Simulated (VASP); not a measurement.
**ZrTeSe with revTPSS + D4: from relaxation to properties**

Wanted: the relaxed cell of ZrTeSe and its properties. The steps: first try, rough relaxation of the start cell, relaxing cell and atoms (revTPSS + D4), single point with fields (revTPSS + D4), bands along the symmetry lines (revTPSS + D4), density of states (revTPSS + D4) and bands along the symmetry lines (revTPSS + D4 + SOC). The cell is invented: it takes the structure of a Materials Project entry for ZrSeS (space group 156 there), with some of its atoms replaced by other elements, volume scaled by an estimate. It may not be a known or stable phase.

Calculated with VASP 6.6.1; revTPSS with D4; plane waves and PAW (Te, Zr_sv, Se).

## (1) Starting point

Before any relaxation, the start is as follows. Symmetry: P3m1, No. 156, trigonal system. The conventional cell has a = 3.933 Å, b = 3.933 Å, c = 6.539 Å, α = 90.00°, β = 90.00°, γ = 120.00°. Te has 3 Zr at 2.69 Å nearest. Nearest to Zr lie 3 Te at 2.69 Å and 3 Se at 2.83 Å. Se has 3 Zr at 2.83 Å nearest. It derives from ZrSeS. it takes the structure of a Materials Project entry for ZrSeS (space group 156 there), with some of its atoms replaced by other elements, volume scaled by an estimate. Farther neighbours and most contacts between anions are not listed.

Structure file:

```xyz
3
Lattice="3.9331 0.0000 0.0000 -1.9665 3.4061 0.0000 0.0000 0.0000 6.5392" Properties=species:S:1:pos:R:3 pbc="T T T"
Te    0.0000    2.2708    5.0083
Zr    0.0000    0.0000    6.4574
Se    1.9665    1.1354    1.6127
```

## (2) First try

This run is made with a changed input; what comes of it follows.

The input, INCAR:

```
SYSTEM = ZrTeSe
PREC = Normal
ENCUT = 220
EDIFF = 1E-06
NELM = 75
ISMEAR = -1
SIGMA = 0.05
LREAL = .FALSE.
ALGO = Normal
METAGGA = RTPSS
IVDW = 13
VDW_S6 = 1
VDW_S8 = 1.53089454
VDW_A1 = 0.44880597
VDW_A2 = 4.64042317
LASPH = .TRUE.
NBANDS = 18
LORBIT = 11
LWAVE = .FALSE.
LCHARG = .FALSE.
IBRION = 2
NSW = 30
ISIF = 3
EDIFFG = -0.01
```

The input, POSCAR:

```
ZrTeSe
1.0
    3.9330800000      0.0000000000      0.0000000000
   -1.9665400000      3.4061470000      0.0000000000
    0.0000000000      0.0000000000      6.5391710000
Te Zr Se
1 1 1
Direct
    0.3333333300      0.6666666700      0.7658879700
    0.0000000000      0.0000000000      0.9874904500
    0.6666666700      0.3333333300      0.2466215700
```

The input, KPOINTS:

```
Automatic mesh
0
Gamma
7 7 4
0 0 0
```

The projector-augmented-wave data sets are Te, Zr_sv and Se (PBE family, release 64).

The run is started by

```sh
> mpirun -np 1 vasp_std
```

The log of the run:

```text
[banner, memory and clock lines left out]
running    1 mpi-ranks, on    1 nodes
[...]
|                                                                             |
|               ----> ADVICE to this user running VASP <----                  |
|                                                                             |
|     You enforced a specific xc type in the INCAR file but a different       |
|     [... a line on the potential file left out ...]
|     I HOPE YOU KNOW WHAT YOU ARE DOING!                                     |
|                                                                             |

 LDA part: xc-table for (None), standard interpolation
 POSCAR, INCAR and KPOINTS ok, starting setup
[...]
entering main loop
       N       E                     dE             d eps       ncg     rms          rms(c)
DAV:   1     0.197507684595E+03    0.19751E+03   -0.70028E+03  1008   0.699E+02
DAV:   2     0.857763729678E+02   -0.11173E+03   -0.10945E+03  1356   0.201E+02
DAV:   3     0.799494744002E+02   -0.58269E+01   -0.57983E+01  1392   0.478E+01
DAV:   4     0.798505237285E+02   -0.98951E-01   -0.98927E-01  1520   0.592E+00
[...]
DAV:  18     0.198373384642E+02    0.45326E-05   -0.39656E-07   576   0.384E-03    0.881E-03
DAV:  19     0.198373506756E+02    0.12211E-04   -0.20037E-07   552   0.263E-03    0.880E-03
DAV:  20     0.198373510240E+02    0.34832E-06   -0.12422E-07   546   0.178E-03
   1 F= 0.18775929E+02 E0= 0.18776477E+02  d E =0.187759E+02
[...]
N       E                     dE             d eps       ncg     rms          rms(c)
DAV:   1     0.207788149087E+02    0.94146E+00   -0.12831E+02  1008   0.998E+01    0.268E+00
DAV:   2     0.191780164113E+02   -0.16008E+01   -0.93605E+00  1224   0.198E+01    0.201E+00
DAV:   3     0.191731167032E+02   -0.48997E-02   -0.20661E-01  1570   0.255E+00    0.132E+00
DAV:   4     0.191781023444E+02    0.49856E-02   -0.14695E-02  1216   0.889E-01    0.650E-01
[...]
DAV:   9     0.191764817567E+02   -0.26885E-04   -0.69018E-06  1262   0.174E-02    0.125E-02
DAV:  10     0.191764626900E+02   -0.19067E-04   -0.35113E-06  1160   0.107E-02    0.933E-03
DAV:  11     0.191764617967E+02   -0.89330E-06   -0.23010E-07   628   0.320E-03
   2 F= 0.18128602E+02 E0= 0.18131598E+02  d E =-.647327E+00
 trial-energy change:   -0.647327  1 .order   -0.652436   -1.178958   -0.125915
 step:   1.1236(harm=  1.1196)  dis= 0.20692  next Energy=    18.120829 (dE=-0.655E+00)
[...]
N       E                     dE             d eps       ncg     rms          rms(c)
DAV:   1     0.191843148194E+02    0.78521E-02   -0.17370E+00  1008   0.125E+01    0.348E-01
DAV:   2     0.191669432753E+02   -0.17372E-01   -0.66226E-02  1198   0.188E+00    0.138E-01
DAV:   3     0.191669544278E+02    0.11153E-04   -0.15215E-03  1526   0.196E-01    0.781E-02
DAV:   4     0.191669143388E+02   -0.40089E-04   -0.22365E-04  1290   0.105E-01    0.434E-02
[...]
DAV:  57     0.191668987058E+02    0.41458E-06   -0.37962E-05  1008   0.513E-02    0.916E-03
DAV:  58     0.191668982911E+02   -0.41472E-06   -0.37764E-05  1008   0.510E-02    0.916E-03
DAV:  59     0.191668987053E+02    0.41422E-06   -0.37962E-05  1008   0.513E-02    0.916E-03
 hard stop encountered!  aborting job ...
|                                                                             |
|           W    W    AA    RRRRR   N    N  II  N    N   GGGG   !!!           |
|           W    W   A  A   R    R  NN   N  II  NN   N  G    G  !!!           |
|           W    W  A    A  R    R  N N  N  II  N N  N  G       !!!           |
|           W WW W  AAAAAA  RRRRR   N  N N  II  N  N N  G  GGG   !            |
|           WW  WW  A    A  R   R   N   NN  II  N   NN  G    G                |
|           W    W  A    A  R    R  N    N  II  N    N   GGGG   !!!           |
|                                                                             |
|     The electronic self-consistency was not achieved in the given           |
|     number of steps (NELM). The forces and other quantities evaluated       |
|     might not be reliable so examine the results carefully. If you find     |
|     spurious results, we suggest increasing NELM, if you were close to      |
|     convergence or switching to a different ALGO or adjusting the           |
|     density mixing parameters otherwise.                                    |
|                                                                             |

 soft stop encountered!  aborting job ...
   3 F= 0.18120594E+02 E0= 0.18123984E+02  d E =-.678049E-02
 deleting file STOPCAR
```

The job ended after 4.1 min (1 MPI rank of AMD EPYC 7R43, shared host; peak memory 0.09 GiB).

The logs omit lines about the potential files and the build; timing stands in the text.

The run was stopped at its time limit, by a STOPCAR file.

By then 2 ionic steps had been finished.

The fault in the input: cell relaxed at a low cutoff (ENCUT = 220 and PREC = "Normal"). Relax cells at about 1.3 times the default cutoff with PREC = Accurate.

## (3) Rough relaxation of the start cell

The start is only an estimate, so a cheap relaxation brings it near a minimum before any careful run.

Changes to INCAR since step 2:

```diff
@@ -2,5 +2,5 @@
 PREC = Normal
-ENCUT = 220
-EDIFF = 1E-06
-NELM = 75
+ENCUT = 400
+EDIFF = 1E-05
+NELM = 60
 ISMEAR = -1
@@ -21,4 +21,4 @@
 IBRION = 2
-NSW = 30
+NSW = 40
 ISIF = 3
-EDIFFG = -0.01
+EDIFFG = -0.04
```

POSCAR is that of step 2.

The input, KPOINTS:

```
Automatic mesh
0
Gamma
5 5 3
0 0 0
```

The run is started by

```sh
> mpirun -np 1 vasp_std
```

The log of the run:

```text
[banner, memory and clock lines left out]
running    1 mpi-ranks, on    1 nodes
 distrk:  each k-point on    1 cores,    1 groups
 distr:  one band on    1 cores,    1 groups

 POSCAR found type information on POSCAR TeZrSe
 POSCAR found :  3 types and       3 ions
 [... a notice as in an earlier step ...]

 LDA part: xc-table for (None), standard interpolation
 POSCAR, INCAR and KPOINTS ok, starting setup
 FFT: planning ... GRIDC
 FFT: planning ... GRID_SOFT
 FFT: planning ... GRID
 WAVECAR not read
 entering main loop
       N       E                     dE             d eps       ncg     rms          rms(c)
DAV:   1     0.242915105967E+03    0.24292E+03   -0.10877E+04   432   0.129E+03
DAV:   2     0.823419230917E+02   -0.16057E+03   -0.15652E+03   600   0.275E+02
DAV:   3     0.710321091227E+02   -0.11310E+02   -0.11228E+02   590   0.830E+01
DAV:   4     0.706792127249E+02   -0.35290E+00   -0.35262E+00   680   0.123E+01
DAV:   5     0.706755478278E+02   -0.36649E-02   -0.36646E-02   616   0.114E+00    0.318E+01
DAV:   6     0.201378612496E+02   -0.50538E+02   -0.18322E+02   438   0.146E+02    0.807E+00
DAV:   7     0.197031875236E+02   -0.43467E+00   -0.86834E+00   588   0.249E+01    0.653E+00
DAV:   8     0.197770217398E+02    0.73834E-01   -0.48677E-01   654   0.488E+00    0.455E+00
DAV:   9     0.198530201412E+02    0.75998E-01   -0.31260E-01   498   0.396E+00    0.105E+00
DAV:  10     0.198283408824E+02   -0.24679E-01   -0.12272E-01   688   0.190E+00    0.164E+00
DAV:  11     0.198352392550E+02    0.68984E-02   -0.68823E-03   534   0.713E-01    0.124E+00
DAV:  12     0.198409353230E+02    0.56961E-02   -0.10455E-02   622   0.667E-01    0.453E-01
DAV:  13     0.198408829521E+02   -0.52371E-04   -0.83776E-03   752   0.440E-01    0.139E-01
DAV:  14     0.198409977612E+02    0.11481E-03   -0.77215E-04   518   0.240E-01    0.313E-02
DAV:  15     0.198409951858E+02   -0.25753E-05   -0.77348E-05   572   0.515E-02
   1 F= 0.18779573E+02 E0= 0.18780608E+02  d E =0.187796E+02
 curvature:   0.00 expect dE= 0.000E+00 dE for cont linesearch  0.000E+00
 trial: gam= 0.00000 g(F)=  0.115E+01 g(S)=  0.642E-01 ort = 0.000E+00 (trialstep = 0.100E+01)
 search vector abs. value=  0.121E+01
 bond charge predicted
       N       E                     dE             d eps       ncg     rms          rms(c)
DAV:   1     0.205527809546E+02    0.71178E+00   -0.13949E+02   432   0.103E+02    0.479E+00
DAV:   2     0.191771762996E+02   -0.13756E+01   -0.10418E+01   490   0.230E+01    0.315E+00
DAV:   3     0.192443122700E+02    0.67136E-01   -0.43906E-01   782   0.401E+00    0.107E+00
DAV:   4     0.192423318999E+02   -0.19804E-02   -0.69132E-02   650   0.139E+00    0.562E-01
DAV:   5     0.192368681249E+02   -0.54638E-02   -0.13411E-02   704   0.603E-01    0.318E-01
DAV:   6     0.192357872448E+02   -0.10809E-02   -0.23164E-03   526   0.353E-01    0.994E-02
DAV:   7     0.192358325101E+02    0.45265E-04   -0.40576E-04   638   0.123E-01    0.322E-02
DAV:   8     0.192358047166E+02   -0.27793E-04   -0.54643E-05   542   0.513E-02    0.109E-02
DAV:   9     0.192358036404E+02   -0.10762E-05   -0.72716E-06   298   0.202E-02
   2 F= 0.18229252E+02 E0= 0.18233292E+02  d E =-.550321E+00
[... from here on, the cycles between the ionic steps are left out ...]
   3 F= 0.18227483E+02 E0= 0.18231205E+02  d E =-.552090E+00
   4 F= 0.18108285E+02 E0= 0.18113883E+02  d E =-.119198E+00
   5 F= 0.18072421E+02 E0= 0.18079148E+02  d E =-.155062E+00
   6 F= 0.18025039E+02 E0= 0.18029811E+02  d E =-.473817E-01
   7 F= 0.17997163E+02 E0= 0.18000724E+02  d E =-.752577E-01
   8 F= 0.17995871E+02 E0= 0.17999148E+02  d E =-.765500E-01
   9 F= 0.17988102E+02 E0= 0.17991463E+02  d E =-.776915E-02
  10 F= 0.17986477E+02 E0= 0.17989809E+02  d E =-.939381E-02
  11 F= 0.17971082E+02 E0= 0.17974259E+02  d E =-.153947E-01
  12 F= 0.17954488E+02 E0= 0.17957671E+02  d E =-.319886E-01
  13 F= 0.17954326E+02 E0= 0.17957599E+02  d E =-.321513E-01
  14 F= 0.17954301E+02 E0= 0.17957552E+02  d E =-.321756E-01
  15 F= 0.17952912E+02 E0= 0.17955931E+02  d E =-.138970E-02
  16 F= 0.17952905E+02 E0= 0.17955934E+02  d E =-.139645E-02
  17 F= 0.17953096E+02 E0= 0.17956058E+02  d E =0.190885E-03
 trial-energy change:    0.000191  1 .order    0.000153   -0.001666    0.001972
 step:   0.6046(harm=  0.6046)  dis= 0.00442  next Energy=    17.952523 (dE=-0.382E-03)
 bond charge predicted
       N       E                     dE             d eps       ncg     rms          rms(c)
DAV:   1     0.191498692417E+02    0.36868E-03   -0.53404E-02   436   0.174E+00    0.180E-01
DAV:   2     0.191499368715E+02    0.67630E-04   -0.31936E-03   532   0.344E-01    0.809E-02
DAV:   3     0.191499891213E+02    0.52250E-04   -0.28508E-04   592   0.918E-02    0.502E-02
DAV:   4     0.191499982092E+02    0.90879E-05   -0.50770E-05   552   0.465E-02
  18 F= 0.17952548E+02 E0= 0.17955541E+02  d E =-.357039E-03
 curvature:  -0.57 expect dE=-0.268E-04 dE for cont linesearch -0.427E-05
 trial: gam= 0.00000 g(F)=  0.139E-04 g(S)=  0.333E-04 ort =-0.134E-03 (trialstep = 0.118E+01)
 search vector abs. value=  0.472E-04
 reached required accuracy - stopping structural energy minimisation
```

Wall time 8 min (1 MPI rank); peak memory 0.11 GiB.

Parts of OUTCAR (step 3):

```text
ion  position               nearest neighbor table
   1  0.333  0.667  0.766-   2 2.69   2 2.69   2 2.69
   2  0.000  0.000  0.987-   1 2.69   1 2.69   1 2.69   3 2.83   3 2.83   3 2.83
   3  0.667  0.333  0.247-   2 2.83   2 2.83   2 2.83

  LATTYP: Found a hexagonal cell.
 ALAT       =     3.9330800000
 C/A-ratio  =     1.6626081849

 Subroutine GETGRP returns: Found  6 space group operations
 (whereof  6 operations were pure point group operations)

The static configuration has the point symmetry C_3v.

 Found     12 irreducible k-points:

   k-points           NKPTS =     12   k-points in BZ     NKDIM =     12   number of bands    NBANDS=     18

   dimension x,y,z NGX =    20 NGY =   20 NGZ =   32
   dimension x,y,z NGXF=    40 NGYF=   40 NGZF=   64

   ENCUT  =  400.0 eV  29.40 Ry    5.42 a.u.   6.41  6.41 10.66*2*pi/ulx,y,z

   NELECT =      24.0000    total number of electrons

 k-points in reciprocal lattice and weights: Automatic mesh
   0.00000000  0.00000000  0.00000000       0.013
   0.20000000 -0.00000000  0.00000000       0.080
   0.40000000  0.00000000  0.00000000       0.080
   0.20000000  0.20000000  0.00000000       0.080
   0.40000000  0.20000000  0.00000000       0.080
   0.00000000  0.00000000  0.33333333       0.027
   0.20000000 -0.00000000  0.33333333       0.080
   0.00000000  0.20000000  0.33333333       0.080
   0.40000000  0.00000000  0.33333333       0.080
   0.00000000  0.40000000  0.33333333       0.080
   0.20000000  0.20000000  0.33333333       0.160
   0.40000000  0.20000000  0.33333333       0.160

 average (electrostatic) potential at core
       1 -88.5496       2 -79.4543       3 -52.6065

 E-fermi :   6.4393

 k-point     1 :       0.0000    0.0000    0.0000
  band No.  band energies     occupation
    ...
      6      -4.8902      2.00000
      7       0.9742      2.00000
      8       3.8730      2.00000
      9       3.8730      2.00000
     10       6.3228      1.82252
     11       7.0693      0.00001
     12       7.0693      0.00001
     13       7.3925      0.00000
     14       7.4194      0.00000
     15       7.4194      0.00000
    ...

 k-point     2 :       0.2000   -0.0000    0.0000
  band No.  band energies     occupation
    ...
      8       3.1703      2.00000
      9       3.9460      2.00000
     10       4.4693      2.00000
     11       5.8361      1.99999
     12       5.9539      1.99988
     13       7.0192      0.00002
     14       8.0970      0.00000
     15       8.3338      0.00000
     16      10.4040      0.00000
     17      10.5277      0.00000
    ...

 k-point     3 :       0.4000    0.0000    0.0000
  band No.  band energies     occupation
    ...
      8       2.6566      2.00000
      9       3.2015      2.00000
     10       3.8722      2.00000
     11       4.2552      2.00000
     12       5.3886      2.00000
     13       6.6003      0.07685
     14       8.9115      0.00000
     15       9.1319      0.00000
     16      10.8083      0.00000
     17      11.1881      0.00000
    ...

  DFT-D4 for vdW energy calculation

  Edisp (eV):   -1.19745

  Total       0.00416     0.00416    -0.04515    -0.00000     0.00000    -0.00000
  in kB       0.08624     0.08624    -0.93659    -0.00000     0.00000    -0.00000
  external pressure =       -0.25 kB  Pullay stress =        0.00 kB

  energy-cutoff  :      400.00
  volume of cell :       77.23
      direct lattice vectors                 reciprocal lattice vectors
     3.751010231  0.000000000  0.000000000     0.266594847  0.153918615 -0.000000000
    -1.875505116  3.248469983  0.000000000    -0.000000000  0.307837230 -0.000000000
    -0.000000000  0.000000000  6.338239926    -0.000000000 -0.000000000  0.157772507

 POSITION                                       TOTAL-FORCE (eV/Angst)
 -----------------------------------------------------------------------------------
     -0.00000      2.16565      4.54628        -0.000000      0.000000      0.009653
     -0.00000      0.00000      0.12149         0.000000     -0.000000     -0.013436
      1.87551      1.08282      1.67046        -0.000000      0.000000      0.003783
 -----------------------------------------------------------------------------------
    total drift:                               -0.000001      0.000000      0.001459

  FREE ENERGIE OF THE ION-ELECTRON SYSTEM (eV)
  ---------------------------------------------------
  free  energy   TOTEN  =        17.9525479074 eV

  energy  without entropy=       17.9585343981  energy(sigma->0) =       17.95554115

 reached required accuracy - stopping structural energy minimisation

 total charge
# of ion       s       p       d       tot
------------------------------------------
    1        1.373   2.020   0.039   3.432
    2        2.156   5.994   1.515   9.665
    3        1.455   2.411   0.035   3.901
--------------------------------------------------
tot          4.985  10.425   1.588  16.998

[... 3 further parts left out ...]
```

The k-mesh is coarse for a metal. This relaxation is a rough one on cheap settings, only to bring the start near its minimum. The PAW data sets were made with PBE, which is usual practice but a small mismatch for other functionals. After so large a change of volume the plane waves of the start cell no longer fit, so the final stress carries a basis-set error. The run keeps the 6 symmetry operations of its start, so it cannot find a distortion of lower symmetry.

Relaxation path:

```tsv
step	energy less that of the first step (eV)	largest force (eV/Å)	pressure (GPa)	volume (Å³)
1	0.0000	3.7869	2.09	87.60
2	-0.5503	0.4926	-5.14	92.53
3	-0.5521	0.6197	-4.83	92.24
4	-0.6713	1.4492	2.04	82.16
5	-0.7072	0.7343	-0.59	85.18
6	-0.7545	0.5968	-0.18	83.38
7	-0.7824	0.3810	0.49	81.30
8	-0.7837	0.3726	0.72	80.66
9	-0.7915	0.1336	-1.46	81.56
10	-0.7931	0.0901	-0.84	81.30
11	-0.8085	0.0801	-0.73	80.30
12	-0.8251	0.0574	-0.34	78.22
13	-0.8252	0.0596	-0.26	77.91
14	-0.8253	0.0592	-0.26	77.98
15	-0.8267	0.0740	0.26	77.15
16	-0.8267	0.0726	0.27	77.18
17	-0.8265	0.0710	-0.26	77.29
18	-0.8270	0.0134	-0.03	77.23
```

```tsv
conventional cell, symmetrised	before	after	change
a (Å)	3.933	3.751	-4.6 %
b (Å)	3.933	3.751	-4.6 %
c (Å)	6.539	6.338	-3.1 %
volume (Å³/atom)	29.20	25.74	-11.8 %
```

The atoms that moved most (Å, as changes of fractional coordinates times the final cell):

```tsv
atom	dx	dy	dz	length
Te1	0.000	0.000	-0.308	0.308
Zr2	0.000	0.000	0.201	0.201
Se3	0.000	0.000	0.107	0.107
```

The relaxed structure:

```xyz
3
Lattice="3.7510 0.0000 0.0000 -1.8755 3.2485 0.0000 0.0000 0.0000 6.3382" Properties=species:S:1:pos:R:3 pbc="T T T"
Te    0.0000    2.1656    4.5463
Zr    0.0000    0.0000    6.4597
Se    1.8755    1.0828    1.6705
```

Numbers from this step:

```
electrons                       : 24
bands                           : 18
irreducible k-points            : 12
symmetry operations             : 6
free energy (TOTEN)             : 17.95 eV
energy at zero smearing         : 17.96 eV
Fermi energy                    : 6.439 eV
pressure                        : -0.02547 GPa
metallic                        : yes
SCF cycles over all ionic steps : 131
```

It ends with a largest force of 0.013 eV/Å and a pressure of -0.03 GPa.

[end of part 1 of 3]

[Lines on the potential files, build, host, timing and source positions are cut from VASP's logs without a mark.]

[Logs are printed without paths, hosts, clocks, repeated set-up lines and the standing remarks that a program may print on its own settings, such as how far it seeks lower states.]

[Hosts, paths, dates, database ids (printed as entryN), source tags and the programs' standing remarks are cut or masked in the printed files.]

[A measured line is paired with the nearest computed mode of its activity, which favours agreement.]

[In band tables of VASP the shares of atoms and orbitals are scaled to a sum of 1 inside the atoms' spheres.]
